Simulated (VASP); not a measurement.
# CaPb (P4/mmm) in VASP: further runs

Runs on CaPb. Level: PBEsol. Tasks: single point.

Everything below comes from runs of VASP 6.6.1. Logs are shortened: lines on timing, memory, paths and dates and some standing lists are left out, and cuts for length are marked.

### 1 The cell of the first run

The structure is tetragonal, space group P4/mmm (No. 123). Conventional cell: a = 3.574 Å, b = 3.574 Å, c = 4.292 Å, α = 90.00°, β = 90.00°, γ = 90.00°. Within 4.4 Å of Ca (site symmetry 4/mmm) lie 8 Pb at 3.32 Å and 6 Ca at 3.57 to 4.29 Å. Pb (site symmetry 4/mmm) has 8 Ca at 3.32 Å and 6 Pb at 3.57 to 4.29 Å within 4.4 Å.

### 2 Single point, PBEsol (27.41 Å³/atom)

INCAR

```
ALGO     = Fast           # electronic algorithm
EDIFF    = 1E-6           # SCF threshold, eV
ENCUT    = 520            # plane-wave cutoff, eV
GGA      = PS             # functional
ISIF     = 2              # what is computed and relaxed
ISMEAR   = 0              # smearing method
LASPH    = True           # aspherical terms in the spheres
LCHARG   = True           # write CHGCAR
LELF     = True           # ELF
LREAL    = False          # projectors in reciprocal space
LVHAR    = True         
LWAVE    = False          # write WAVECAR
NBANDS   = 19             # bands
NELM     = 100            # most SCF steps
PREC     = Accurate       # precision mode
SIGMA    = 0.15           # smearing width, eV
```

KPOINTS

```
k-points
0
Gamma
  14 14 12
```

POSCAR

```
CaPb
1.0
    3.5740006295      0.0000000000      0.0000000000
    0.0000000000      3.5740006295      0.0000000000
    0.0000000000      0.0000000000      4.2920173559
Ca Pb
1 1
Direct
    0.0000000000      0.0000000000      0.0000000000
    0.5000000000      0.5000000000      0.5000000000
```

Potentials or basis: VASP PAW PBE potentials, release 64 (Ca_sv, Pb_d).

The run is started by

```console
cat potpaw_PBE.64/Ca_sv/POTCAR potpaw_PBE.64/Pb_d/POTCAR > POTCAR
mpirun -np 1 vasp_std > vasp.out
```

OUTCAR:

```text
EDIFF = 1E-6
   ENCUT = 520
   GGA = PS
   ISIF = 2
   ISMEAR = 0
   LASPH = True
   LREAL = False
   NELM = 100
   PREC = Accurate

 ion  position               nearest neighbor table
   1  0.000  0.000  0.000-   2 3.32   2 3.32   2 3.32   2 3.32   2 3.32   2 3.32   2 3.32   2 3.32

   2  0.500  0.500  0.500-   1 3.32   1 3.32   1 3.32   1 3.32   1 3.32   1 3.32   1 3.32   1 3.32

  LATTYP: Found a simple tetragonal cell.
 ALAT       =     3.5740006295
 C/A-ratio  =     1.2009000000

  Lattice vectors:

 A1 = (   3.5740006295,   0.0000000000,   0.0000000000)
 A2 = (   0.0000000000,   3.5740006295,   0.0000000000)
 A3 = (   0.0000000000,   0.0000000000,   4.2920173559)

Analysis of symmetry for initial positions (statically):
=====================================================================
 Subroutine PRICEL returns:
 Original cell was already a primitive cell.

 Routine SETGRP: Setting up the symmetry group for a
 simple tetragonal supercell.

 Subroutine GETGRP returns: Found 16 space group operations
 (whereof 16 operations were pure point group operations)
 out of a pool of 16 trial point group operations.

The static configuration has the point symmetry D_4h.

Analysis of symmetry for dynamics (positions and initial velocities):
=====================================================================
 Subroutine PRICEL returns:
 Original cell was already a primitive cell.

 Routine SETGRP: Setting up the symmetry group for a
 simple tetragonal supercell.

 Subroutine GETGRP returns: Found 16 space group operations
 (whereof 16 operations were pure point group operations)
 out of a pool of 16 trial point group operations.

The dynamic configuration has the point symmetry D_4h.

 Subroutine INISYM returns: Found 16 space group operations
 (whereof 16 operations are pure point group operations),
 and found     1 'primitive' translations

----------------------------------------------------------------------------------------

                                     Primitive cell

  volume of cell :      54.8240

  direct lattice vectors                    reciprocal lattice vectors
     3.574000629  0.000000000  0.000000000     0.279798496  0.000000000  0.000000000
     0.000000000  3.574000629  0.000000000     0.000000000  0.279798496  0.000000000
     0.000000000  0.000000000  4.292017356     0.000000000  0.000000000  0.232990670

  length of vectors
     3.574000629  3.574000629  4.292017356     0.279798496  0.279798496  0.232990670

[... 80 lines left out ...]
   EDIFF  = 0.1E-05   stopping-criterion for ELM
   LREAL  =      F    real-space projection
   EDIFFG = 0.1E-04   stopping-criterion for IOM
   NSW    =      0    number of steps for IOM
   IBRION =     -1    ionic relax: 0-MD 1-quasi-New 2-CG
   NFREE  =      0    steps in history (QN), initial steepest desc. (CG)
   ISIF   =      2    stress and relaxation
   ISYM   =      2    0-nonsym 1-usesym 2-fastsym
   POTIM  = 0.5000    time-step for ionic-motion
   TEBEG  =    0.0;   TEEND  =   0.0 temperature during run
   PSTRESS=    0.0 pullay stress
   NELECT =      24.0000    total number of electrons
   NUPDOWN=      -1.0000    fix difference up-down
   EMIN   =  10.00;   EMAX   =-10.00  energy-range for DOS
   EFERMI =   0.00;   METHOD = LEGACY
   ISMEAR =     0;   SIGMA  =   0.15  broadening in eV -4-tet -1-fermi 0-gaus
   EFERMI_NEDOS =   21; number of points for ismear=-14 and -15
   IALGO  =     68    algorithm
   IMIX   =      4    mixing-type and parameters
     AMIX     =   0.40;   BMIX     =  1.00
     AMIX_MAG =   1.60;   BMIX_MAG =  1.00
  volume/ion in A,a.u.               =      27.41       184.99
  Fermi-wavevector in a.u.,A,eV,Ry     =   1.243049  2.349022 21.023334  1.545171
  Thomas-Fermi vector in A             =   2.377377
   LORBIT       =      0    0 simple, 1 ext, 2 COOP (PROOUT), +10 PAW based schemes
   GGA     = PS    functional components
   LHFCALC =     F    Hartree Fock is set to
   AEXX    =    0.0000 exact exchange contribution
   IVDW    =     0    specifies the selected vdW correction
   LEPSILON=     F    determine dielectric tensor
   LRPA    =     F    only Hartree local field effects (RPA)
 non-spin polarized calculation
 RMM-DIIS sequential band-by-band and
 Gauss-broadening in eV      SIGMA  =   0.15
  energy-cutoff  :      520.00
  volume of cell :       54.82
 maximum number of plane-waves:      1503
 NGX is ok and might be reduce to    28
   NGX = 13   NGY = 13   NGZ = 15

 number of electron      24.0000004 magnetization

 Free energy of the ion-electron system (eV)
  ---------------------------------------------------
  ext. energy  EPLUGINS =         0.00000000
  ---------------------------------------------------
  free energy    TOTEN  =        -7.24112955 eV

  energy without entropy =       -7.23154085  energy(sigma->0) =       -7.23633520

 E-fermi :   5.8488     XC(G=0): -10.0467

 val. band max:        5.8457512033   @ k =   0.2857   0.2143   0.0833
 cond. band min:       5.8542766714   @ k =   0.5000   0.2143   0.0833
 fundamental gap:      0.0085254682
 Fermi energy:         5.8487549479

 k-point     1 :       0.0000    0.0000    0.0000
  band No.  band energies     occupation
      1     -35.1798      2.00000
      2     -16.2766      2.00000
      3     -16.2236      2.00000
      4     -16.2236      2.00000
      5     -10.7924      2.00000
      6     -10.6569      2.00000
[... 505 lines left out ...]
      6     -10.6344      2.00000
[... 11 lines left out ...]
     18      11.6093      0.00000
     19      12.5831      0.00000

 [... further k-points ...]

------------------------ aborting loop because EDIFF is reached ----------------------------------------

  FORCE on cell =-STRESS in cart. coord.  units (eV):
  Direction    XX          YY          ZZ          XY          YZ          ZX
  --------------------------------------------------------------------------------------
  -------------------------------------------------------------------------------------
  Total        0.5680784      0.5680784      1.1146925      0.0000000      0.0000000      0.0000000
  in kB       16.6015300     16.6015300     32.5757896      0.0000000      0.0000000      0.0000000
  external PRESSURE =      21.9262832 kB  Pullay stress =       0.0000000 kB

 VOLUME and BASIS-vectors are now :
 -----------------------------------------------------------------------------
  energy-cutoff  :      520.00
  volume of cell :       54.82
      direct lattice vectors                 reciprocal lattice vectors
     3.574000629  0.000000000  0.000000000     0.279798496  0.000000000  0.000000000
     0.000000000  3.574000629  0.000000000     0.000000000  0.279798496  0.000000000
     0.000000000  0.000000000  4.292017356     0.000000000  0.000000000  0.232990670

 POSITION                                       TOTAL-FORCE (eV/Angst)
 -----------------------------------------------------------------------------------
      0.00000      0.00000      0.00000         0.000000      0.000000      0.000000
      1.78700      1.78700      2.14601         0.000000      0.000000      0.000000
 -----------------------------------------------------------------------------------
    total drift:                                0.000000      0.000000      0.000000

  FREE ENERGIE OF THE ION-ELECTRON SYSTEM (eV)
  ---------------------------------------------------
  free  energy   TOTEN  =        -7.2411295479 eV

  energy  without entropy=       -7.2315408514  energy(sigma->0) =       -7.23633520
```

OSZICAR:

```text
N       E                     dE             d eps       ncg     rms          rms(c)
DAV:   1     0.228159751736E+03    0.22816E+03   -0.12309E+04  9584   0.141E+03
DAV:   2     0.401824967247E+01   -0.22414E+03   -0.21912E+03  9714   0.367E+02
DAV:   3    -0.686543141841E+01   -0.10884E+02   -0.10768E+02 12787   0.945E+01
DAV:   4    -0.731641534046E+01   -0.45098E+00   -0.44921E+00 15830   0.164E+01
DAV:   5    -0.732693070111E+01   -0.10515E-01   -0.10497E-01 12309   0.188E+00    0.337E+00
RMM:   6    -0.725979675040E+01    0.67134E-01   -0.92294E-02 12460   0.364E+00    0.202E+00
RMM:   7    -0.724141919541E+01    0.18378E-01   -0.75541E-02 12181   0.306E+00    0.338E-01
RMM:   8    -0.724033973429E+01    0.10795E-02   -0.14775E-02 13833   0.158E+00    0.486E-02
RMM:   9    -0.724087548376E+01   -0.53575E-03   -0.54532E-03 15782   0.593E-01    0.490E-02
RMM:  10    -0.724100025182E+01   -0.12477E-03   -0.16566E-03 15557   0.392E-01    0.126E-02
RMM:  11    -0.724107038533E+01   -0.70134E-04   -0.70787E-04 16168   0.178E-01    0.703E-03
RMM:  12    -0.724109800878E+01   -0.27623E-04   -0.27623E-04 15920   0.103E-01    0.616E-03
RMM:  13    -0.724111261867E+01   -0.14610E-04   -0.13313E-04 15698   0.615E-02    0.378E-03
RMM:  14    -0.724112034805E+01   -0.77294E-05   -0.76513E-05 14775   0.395E-02    0.668E-03
RMM:  15    -0.724112476597E+01   -0.44179E-05   -0.41080E-05 14061   0.267E-02    0.819E-03
RMM:  16    -0.724112741013E+01   -0.26442E-05   -0.23802E-05 13434   0.205E-02    0.126E-02
RMM:  17    -0.724112882772E+01   -0.14176E-05   -0.13290E-05 12643   0.154E-02    0.142E-02
RMM:  18    -0.724112954790E+01   -0.72018E-06   -0.76759E-06 11993   0.118E-02
   1 F= -.72411295E+01 E0= -.72363352E+01  d E =-.958870E-02
```

stdout:

```text
POSCAR found type information on POSCAR CaPb
 POSCAR found :  2 types and       2 ions
 scaLAPACK will be used
 -----------------------------------------------------------------------------
|                                                                             |
|                                                                             |
|     You enforced a specific xc type in the INCAR file but a different       |
|     I HOPE YOU KNOW WHAT YOU ARE DOING!                                     |
|                                                                             |
 -----------------------------------------------------------------------------

 LDA part: xc-table for (Slater+PW92), standard interpolation
 POSCAR, INCAR and KPOINTS ok, starting setup
 FFT: planning ... GRIDC
 FFT: planning ... GRID_SOFT
 FFT: planning ... GRID
 WAVECAR not read
 entering main loop
WARNING in EDDRMM: call to ZHEGV failed, returncode =   6  3     17
WARNING in EDDRMM: call to ZHEGV failed, returncode =   8  4     16
WARNING in EDDRMM: call to ZHEGV failed, returncode =   8  4     10
```

Wall time 2.9 min (1 thread of Intel Xeon Platinum 8488C (Sapphire Rapids), shared host); peak memory 0.37 GiB.

What came out:

```
Free energy            : -7.2411 eV
Pressure               : 2.2 GPa
Band gap on the k mesh : zero (bands 12 and 13 overlap by 3.32 eV)
```

Caveat: the PAW data sets were made with another functional, which shifts forces and pressure a little; spin-orbit coupling is left out, which moves the levels of the heavy elements.

### 3 Single point, PBEsol (27.41 Å³/atom)

INCAR

```
SYSTEM = CaPb
PREC = Accurate ; ENCUT = 520
EDIFF = 1E-7 ; ISMEAR = 0
SIGMA = 0.15 ; LREAL = .False.
LASPH = .True. ; NELM = 60
ALGO = Fast ; ISIF = 2
LWAVE = .False. ; LCHARG = .False.
GGA = PS ; NBANDS = 19
```

KPOINTS

```
Automatic mesh
0
Gamma
  14 14 12
  0 0 0
```

POSCAR

```
CaPb
1.0
    3.4488800009      0.0000000000      0.0000000000
    0.0000000000      3.4488800009      0.0000000000
    0.0000000000      0.0000000000      4.6090832333
Ca Pb
1 1
Direct
    0.0000000000      0.0000000000      0.0000000000
    0.5000000000      0.5000000000      0.5000000000
```

Potentials or basis: VASP PAW PBE potentials, release 64 (Ca_sv, Pb_d).

The run is started by

```console
cat potpaw_PBE.64/Ca_sv/POTCAR potpaw_PBE.64/Pb_d/POTCAR > POTCAR
mpirun -np 1 vasp_std > vasp.out
```

OUTCAR:

```text
SYSTEM = CaPb
   PREC = Accurate
   ENCUT = 520
   EDIFF = 1E-7
   ISMEAR = 0
   LREAL = .False.
   LASPH = .True.
   NELM = 60
   ISIF = 2
   GGA = PS

 ion  position               nearest neighbor table
   1  0.000  0.000  0.000-   2 3.36   2 3.36   2 3.36   2 3.36   2 3.36   2 3.36   2 3.36   2 3.36

   2  0.500  0.500  0.500-   1 3.36   1 3.36   1 3.36   1 3.36   1 3.36   1 3.36   1 3.36   1 3.36

  LATTYP: Found a simple tetragonal cell.
 ALAT       =     3.4488800009
 C/A-ratio  =     1.3364000000

  Lattice vectors:

 A1 = (   3.4488800009,   0.0000000000,   0.0000000000)
 A2 = (   0.0000000000,   3.4488800009,   0.0000000000)
 A3 = (   0.0000000000,   0.0000000000,   4.6090832333)

Analysis of symmetry for initial positions (statically):
=====================================================================
 Subroutine PRICEL returns:
 Original cell was already a primitive cell.

 Routine SETGRP: Setting up the symmetry group for a
 simple tetragonal supercell.

 Subroutine GETGRP returns: Found 16 space group operations
 (whereof 16 operations were pure point group operations)
 out of a pool of 16 trial point group operations.

The static configuration has the point symmetry D_4h.

[... 160 lines left out ...]
  energy without entropy =       -7.23979555  energy(sigma->0) =       -7.24482088

 E-fermi :   5.9473     XC(G=0): -10.0446

 val. band max:        5.9463060984   @ k =   0.4286   0.3571   0.1667
 cond. band min:       5.9524092414   @ k =   0.2143   0.2143   0.1667
 fundamental gap:      0.0061031430
 Fermi energy:         5.9473463584

 k-point     1 :       0.0000    0.0000    0.0000
  band No.  band energies     occupation
      1     -35.2485      2.00000
      2     -16.3374      2.00000
      3     -16.2598      2.00000
      4     -16.2598      2.00000
      5     -10.8035      2.00000
      6     -10.6102      2.00000
[... 505 lines left out ...]
      6     -10.5815      2.00000
[... 11 lines left out ...]
     18      11.4974      0.00000
     19      12.3941      0.00000

 [... further k-points ...]

------------------------ aborting loop because EDIFF is reached ----------------------------------------

  FORCE on cell =-STRESS in cart. coord.  units (eV):
  Direction    XX          YY          ZZ          XY          YZ          ZX
  --------------------------------------------------------------------------------------
  -------------------------------------------------------------------------------------
  Total        0.8386407      0.8386407      0.0683750      0.0000000      0.0000000      0.0000000
  in kB       24.5084486     24.5084486      1.9981926      0.0000000      0.0000000      0.0000000
  external PRESSURE =      17.0050300 kB  Pullay stress =       0.0000000 kB

 VOLUME and BASIS-vectors are now :
 -----------------------------------------------------------------------------
  energy-cutoff  :      520.00
  volume of cell :       54.82
      direct lattice vectors                 reciprocal lattice vectors
     3.448880001  0.000000000  0.000000000     0.289949201  0.000000000  0.000000000
     0.000000000  3.448880001  0.000000000     0.000000000  0.289949201  0.000000000
     0.000000000  0.000000000  4.609083233     0.000000000  0.000000000  0.216962886

 POSITION                                       TOTAL-FORCE (eV/Angst)
 -----------------------------------------------------------------------------------
      0.00000      0.00000      0.00000         0.000000      0.000000      0.000000
      1.72444      1.72444      2.30454         0.000000      0.000000      0.000000
 -----------------------------------------------------------------------------------
    total drift:                                0.000000      0.000000      0.000000

  FREE ENERGIE OF THE ION-ELECTRON SYSTEM (eV)
  ---------------------------------------------------
  free  energy   TOTEN  =        -7.2498462193 eV

  energy  without entropy=       -7.2397955504  energy(sigma->0) =       -7.24482088
```

OSZICAR:

```text
N       E                     dE             d eps       ncg     rms          rms(c)
DAV:   1     0.229319050384E+03    0.22932E+03   -0.12372E+04  9579   0.142E+03
DAV:   2     0.407546380501E+01   -0.22524E+03   -0.22030E+03  9684   0.367E+02
DAV:   3    -0.687708240766E+01   -0.10953E+02   -0.10839E+02 12884   0.946E+01
[... 15 lines left out ...]
RMM:  19    -0.724984554927E+01   -0.50444E-06   -0.47724E-06 13765   0.799E-03    0.583E-03
RMM:  20    -0.724984585312E+01   -0.30385E-06   -0.28138E-06 13262   0.612E-03    0.593E-03
RMM:  21    -0.724984603911E+01   -0.18599E-06   -0.17562E-06 12513   0.478E-03    0.619E-03
RMM:  22    -0.724984613854E+01   -0.99430E-07   -0.10655E-06 11867   0.380E-03    0.684E-03
RMM:  23    -0.724984621932E+01   -0.80783E-07   -0.65620E-07 11297   0.320E-03
   1 F= -.72498462E+01 E0= -.72448209E+01  d E =-.100507E-01
```

Run time: 4.1 min. Hardware: 1 thread of Intel Xeon Platinum 8488C (Sapphire Rapids), shared host; peak memory 0.38 GiB.

Results:

| Item | Value |
| --- | --- |
| Free energy | -7.2498 eV |
| Pressure | 1.7 GPa |
| Band gap on the k mesh | zero (bands 12 and 13 overlap by 3.05 eV) |

Caveat: the PAW data sets were made with another functional, which shifts forces and pressure a little; spin-orbit coupling is left out, which moves the levels of the heavy elements.

(Continued in part 2 of 2.)
